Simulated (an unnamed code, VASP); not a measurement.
# GaP in two plane-wave programs, part 2 of 2

One calculation is typed for both programs; each brings its own data sets. How far apart do they land? The cell is taken from a series of runs on this material, whose earlier steps may have relaxed, scaled, displaced or heated it; both programs get it as it stands.

VASP 6.6.1 and the unnamed code.

So far: Set-up; VASP: zone-centre phonons, PBE.

### Step 3. The unnamed code: zone-centre phonons, PBE

Level of this step: the unnamed code beside VASP: Kohn-Sham DFT, plane waves, PBE (unnamed code).

The unnamed code runs on its PAW soft_1 files.

The same cell, functional and mesh now go to the unnamed code, which takes its cutoff from its data sets.

The input, input.yaml:

```yaml
crystal:
  lattice:
    - [0.0, 2.761616248, 2.7257273362]
    - [2.761616248, 0.0, 2.7257273362]
    - [2.761616248, 2.761616248, 0.0]
  atoms:
    - { symbol: P, position: [0.75, 0.75, 0.75] }
    - { symbol: Ga, position: [0.0, 0.0, 0.0] }
kpoints:
  mp_grid: { grid: [12, 12, 12] }
hamiltonian:
  xc: pbe
  pseudopotentials: { kind: paw, paw: { folder: soft_1 } }
scf:
  occupations: { method: fixed }
output:
  eigenvalues: true
phonons:
  method: dfpt
  dielectric: true
  rigid_motions: translations
```

On the command line:

```
$ dft run input.yaml --threads 4 --pin off --max-ram 10240MiB --backend cpu --events-out ev --progress --plain --runs-dir out
```

Numbers of over 12 decimals in the logs are rounded to 6 here.

Log:

```text
Engine: dft, aarch64-unknown-linux-gnu
Pseudopotentials: kind: paw
Pseudopotential: P, paw, valence charge 5, recommended cutoff 420 eV (normal), soft_1/P.paw
Pseudopotential: Ga, paw, valence charge 13, recommended cutoff 420 eV (normal), soft_1/Ga.paw
Functional definition: PBE
  parameter kappa = 0.804
  parameter beta = 0.066725
  exchange = pbe_x(kappa = kappa, mu = beta*pi^2/3)
  correlation = pbe_c(beta = beta)
Crystal: 2 atoms, lattice volume = 41.576 Å³
Basis set: ecut = 420 eV, 853 PW (Γ), exchange–correlation on 54×54×54 points (8 copies of the dense FFT grid, shifted against one another)
Bands: 13, of which v1, the nominal top of the filled ones, is band 9 counted from 1 (8 counted from 0)
Symmetry: 8 space group operations
k-points: 868 of 1728 (irreducible under 1 space group operation, time reversal used)
Non-local potential: P, projectors of the file, l = 0: 2, l = 1: 2, l = 2: 1
Non-local potential: Ga, projectors of the file, l = 0: 2, l = 1: 2, l = 2: 3, l = 3: 1
PAW form: soft (Blöchl's): semilocal exchange-correlation on the pseudo side does not see the compensation charge
PAW one-centre angular grid: P, 110 points (default); XC on 64 Gauss nodes
PAW one-centre angular grid: Ga, 590 points (default); XC on 64 Gauss nodes
Initial density: superposition of atomic densities (chi_scale 0.1, normalization cell, long waves kept (reshape's long-wave potential 0.00 eV rms))
Initial wavefunctions: pseudopotential atomic-orbital guess
Functional: x = pbe(κ = 0.804, μ = 0.219515), c = pbe(β = 0.066725)
SCF iter   1: F=—  HF=-4539.704012 eV  |F-HF|=—  |Δ(HF+E_count)|=         —  Δρ=4.54e-2  dr2=6.83e-1  ethr=3.10e-3  ⟨swp⟩=5.0  Hψ=60888  notcnv=0  defer=1642
preconditioner: auto → none  [insulator: Δε(μ)=1.705 eV  Ē_g=15.228 eV  n_scr=14 (ndim 8)  ℏωp=24.4 eV  f_vac=0.000  ε∞_Penn≈3.6]
SCF iter   2: F=—  HF=-4539.570838 eV  |F-HF|=—  |Δ(HF+E_count)|=   1.33e-1  Δρ=2.13e-2  dr2=1.02e-1  ethr=3.10e-3  ⟨swp⟩=2.1  Hψ=20841  notcnv=0  defer=1627
SCF iter   3: F=—  HF=-4539.567453 eV  |F-HF|=—  |Δ(HF+E_count)|=   3.38e-3  Δρ=5.63e-3  dr2=1.29e-2  ethr=5.64e-4  ⟨swp⟩=3.0  Hψ=20898  notcnv=0  defer=1670
SCF iter   4: F=—  HF=-4539.564083 eV  |F-HF|=—  |Δ(HF+E_count)|=   3.37e-3  Δρ=2.11e-3  dr2=7.56e-4  ethr=7.17e-5  ⟨swp⟩=2.3  Hψ=21197  notcnv=0  defer=1726
SCF iter   5: F=—  HF=-4539.563693 eV  |F-HF|=—  |Δ(HF+E_count)|=   3.90e-4  Δρ=4.41e-4  dr2=3.31e-5  ethr=4.20e-6  ⟨swp⟩=2.0  Hψ=20836  notcnv=0  defer=1734
SCF iter   6: F=—  HF=-4539.563713 eV  |F-HF|=—  |Δ(HF+E_count)|=   1.96e-5  Δρ=4.01e-5  dr2=2.98e-7  ethr=1.84e-7  ⟨swp⟩=2.6  Hψ=17648  notcnv=0  defer=790
SCF iter   7: F=—  HF=-4539.563713 eV  |F-HF|=—  |Δ(HF+E_count)|=   6.07e-8  Δρ=5.49e-6  dr2=9.75e-9  ethr=1.66e-9  ⟨swp⟩=2.0  Hψ=19092  notcnv=0  defer=11
SCF iter   8: F=-4539.563713 eV  HF=-4539.563713 eV  |F-HF|=3.73e-11  |Δ(HF+E_count)|=   2.26e-8  Δρ=2.36e-7  dr2=1.57e-11  ethr=1.00e-12  ⟨swp⟩=8.1  Hψ=90176  notcnv=0
SCF 1 converged in 8 iterations: F = -4539.563713 eV  dr2 = 1.57e-11
  greatest PAW one-centre occupation: 0.994 electrons in one spin orbital (limit 2), on the Ga atom at site 1 (counted from 0), in its partial waves of l = 2
NSCF: frozen V_eff on 3 k-points
DFPT response loops at Γ: preconditioner auto → none (the input reference at scf.mixing.eps_inf says where Resta's filter doesn't serve); β = 0.50; Broyden in place of MSR1
── the response to a field inside a basis, on 12×12×12 k-points: an SCF that follows is theirs, and a resumed run solves both again ──
Bands: 10, of which v1, the nominal top of the filled ones, is band 9 counted from 1 (8 counted from 0)
k-points: 468 of 1728 (irreducible under 2 space group operations, time reversal used)
Initial density: handed on by an earlier stage of this run
Initial wavefunctions: pseudopotential atomic-orbital guess (no wavefunctions were taken with the density)
Eigensolver: Dense (468 Hₖ)
SCF iter   1: F=—  HF=-4539.563264 eV  |F-HF|=—  |Δ(HF+E_count)|=         —  Δρ=2.04e-4  dr2=6.64e-6  ethr=1.00e-1
preconditioner: auto → none  [insulator: Δε(μ)=1.606 eV  Ē_g=13.070 eV  n_scr=14 (ndim 8)  ℏωp=24.4 eV  f_vac=0.010  ε∞_Penn≈4.5]
SCF iter   2: F=—  HF=-4539.563263 eV  |F-HF|=—  |Δ(HF+E_count)|=   8.06e-7  Δρ=1.58e-4  dr2=4.21e-6  ethr=3.69e-8
SCF iter   3: F=—  HF=-4539.563264 eV  |F-HF|=—  |Δ(HF+E_count)|=   1.21e-6  Δρ=3.84e-5  dr2=6.34e-7  ethr=2.34e-8
SCF iter   4: F=-4539.563263 eV  HF=-4539.563263 eV  |F-HF|=6.75e-9  |Δ(HF+E_count)|=   7.90e-7  Δρ=5.95e-6  dr2=1.12e-8  ethr=3.52e-9
SCF 1 converged in 4 iterations: F = -4539.563263 eV  dr2 = 1.12e-8
DFPT response loops at Γ: mixed as the last ones told, above
WARN: field response: ε∞ stands inside a basis, on 12×12×12 points; the force constants stand on the 12×12×12 k-mesh, whose period is 12.46 times the interband length at k = (0.0000, 0.0000, 0.0000), direct gap 1.562 eV, under 14: take them and everything formed from them as unconverged, and compare with a denser kpoints.mp_grid
SCF converged after 8 iterations
Free energy (F): -4539.563713 eV
Harris-Foulkes:  -4539.563713 eV  (|F-HF|=3.73e-11)
Internal energy: -4539.563713 eV  (E = F + TS)
E sigma→0 (E₀):  -4539.563713 eV
Fermi energy:    6.786199 eV
--- Per-component energies (eV) ---
  E_band       = -63.311774
  E_kinetic    = 180.000561
  E_local      = -1693.488467  (includes V_loc(G=0)·N_el)
  E_nonlocal   = -60.224653
  E_hartree    = 1021.364292
  E_xc         = -135.968497
  E_vxc        = -116.666634  (∫ρ·V_xc dr)
  E_paw        = -2550.203826  (= ΣΔE_a)
  E_vpaw       = -415.660998  (= ΣTr[D̂ρ^β])
  E_aug_tail   = -0.000205  (compensation charges beyond the density's cutoff)
  E_ewald      = -1301.042917
  E_smearing   = -0.000000  (= −TS)
  E_closure    = 0.000000  (closes the sum)
  Σ components = -4539.563713   (vs F -4539.563713, Δ=0.00e0)
--- Band table (eV; the first three rows and the last of 868) ---
  k-point 0: bands = [... 5 lower, -5.5541, 6.7156, 6.7156, 6.7862, 8.3484, 10.6142, 10.6429, 10.6429]
  k-point 1: bands = [... 5 lower, -5.4666, 5.8300, 6.6077, 6.6608, 8.8772, 10.7684, 10.8054, 10.8288]
  k-point 2: bands = [... 5 lower, -5.2102, 4.3732, 6.3513, 6.4161, 9.0348, 11.1587, 11.1656, 11.6764]
  k-point 867: bands = [... 5 lower, -3.5736, 0.2592, 5.6083, 5.7116, 8.3306, 11.4142, 11.5137, 14.9689]
--- Phonons (Γ-DFPT): 4 representative perturbations + reference, on 868 of 1728 k-points (Σ response iterations 12) ---
  k mesh reduced under 1 symmetry operation, with k and −k counted as one. Each operation leaves every solved perturbation unchanged. A smaller set is not considered because the run solves the response to a homogeneous field
  ASR residual: 1.302e-4 → 0.000e0 eV/Å²; symmetrization residual: 2.468e-6 eV/Å²
  ASR residual per site (eV/Å²): 6.61e-5 1.30e-4
  Γ frequencies (cm⁻¹): 0.00 0.00 0.00 345.98 346.33 346.33
  ε∞ (high-frequency dielectric tensor):
       10.628644    -0.000000     0.000000
       -0.000000    10.628644     0.000000
        0.000000     0.000000    10.508762
  ε⁰ (static dielectric tensor: ions relaxed, cell fixed):
       12.876068    -0.000000    -0.000000
       -0.000000    12.876068     0.000000
       -0.000000     0.000000    12.641220
  ε⁰ − ε∞ (ionic part):
        2.247424     0.000000    -0.000000
        0.000000     2.247424     0.000000
       -0.000000     0.000000     2.132458
  softest optical mode at Γ: 345.98 cm⁻¹; the repairs (sum rule, projections) moved no ω² at Γ by more than (0.84 cm⁻¹)²
  Born effective charges Z* (e; rows j = field, columns β = displacement):
    site 0:
        -2.21014    0.00000   -0.00000
        -0.00000   -2.21014   -0.00000
         0.00000   -0.00000   -2.15069
    site 1:
         2.21014   -0.00000    0.00000
         0.00000    2.21014    0.00000
        -0.00000    0.00000    2.15069
  Z* charge neutrality: 2.801e-4 e pre-enforcement
  solved inside a basis spanned on kpoints, on 12×12×12 k-points, its susceptibility summed on 16×16×16: ε∞ is read to err by 3.2e-2, Z* by 1.4e-2 e (field_mesh: kpoints solves on kpoints); Z* is corrected for what the basis lacks
  optical modes at Γ without the LO–TO term, one row a degenerate level:
      ω (cm⁻¹)  modes    IR ((D/Å)²/amu)
        345.98      1             4.9758
        346.33      2            10.5093
  optical modes at Γ + LO–TO along q̂ = [1.0000, 0.0000, 0.0000]:
      ω (cm⁻¹)  modes    IR ((D/Å)²/amu)
        345.98      1             4.9758
        346.33      1             5.2547
        381.19      1             5.2547
  optical modes at Γ + LO–TO along q̂ = [0.0000, 1.0000, 0.0000]:
      ω (cm⁻¹)  modes    IR ((D/Å)²/amu)
        345.98      1             4.9758
        346.33      1             5.2547
        381.19      1             5.2547
  optical modes at Γ + LO–TO along q̂ = [0.0000, 0.0000, 1.0000]:
      ω (cm⁻¹)  modes    IR ((D/Å)²/amu)
        346.33      2            10.5093
        379.46      1             4.9758
```

The job ended after 1.9 min (4 threads of Arm Neoverse V1, shared host; peak memory 1.9 GiB).

The column dr2 measures how far the density is from self-consistency, as an energy; F and HF (Harris–Foulkes) agree once it is small.

### Step 4. Differences

Known differences besides the potentials themselves: fixed occupations in the unnamed code, narrow Gaussian smearing in VASP; VASP's response is taken on the typed mesh, the unnamed code refines its own for the field response alone; the cutoff is 420 eV in the unnamed code and 500 eV in VASP. Total energies have different zeros and are not compared.

Compared:

```csv
quantity,unnamed code,VASP,difference
ε∞ xx,10.63,10.76,-1.18 %
ε∞ yy,10.63,10.76,-1.18 %
ε∞ zz,10.51,10.65,-1.33 %
Born charge of P1 (mean of the diagonal) (e),-2.19,-2.22,+0.03
Born charge of Ga2 (mean of the diagonal) (e),2.19,2.22,-0.03
optical mode 1 (cm⁻¹),346.0,345.0,+0.27 %
optical mode 2 to 3 (cm⁻¹),346.3,345.1,+0.36 %
```

Modes are paired by rising frequency, not by their patterns, so a pair may set unlike modes beside each other; they are those without the splitting of longitudinal modes.

### Step 5. What came out

| Item | Value |
| --- | --- |
| r.m.s. difference of the optical zone-centre modes, each program's sorted by frequency (zone-centre phonons, PBE) | 1.2 cm⁻¹ |
| difference in ε∞ zz (zone-centre phonons, PBE) | -1.3 % |

In words: The r.m.s. difference of the optical zone-centre modes, each program's sorted by frequency is 1.2 cm⁻¹ (zone-centre phonons, PBE). Among the rows given in per cent, the largest difference of the zone-centre phonons, PBE pair is in ε∞ zz, -1.3 %. How closely two codes agree says nothing of how well the functional describes the real material.

[Lines on the potential files, build, host, timing and source positions are cut from VASP's logs without a mark.]

[Logs are printed without paths, hosts, clocks, repeated set-up lines and the standing remarks that a program may print on its own settings, such as how far it seeks lower states.]

[Hosts, paths, dates, database ids (printed as entryN), source tags and the programs' standing remarks are cut or masked in the printed files.]

[VASP runs that did not converge can be left out without a line of their own.]
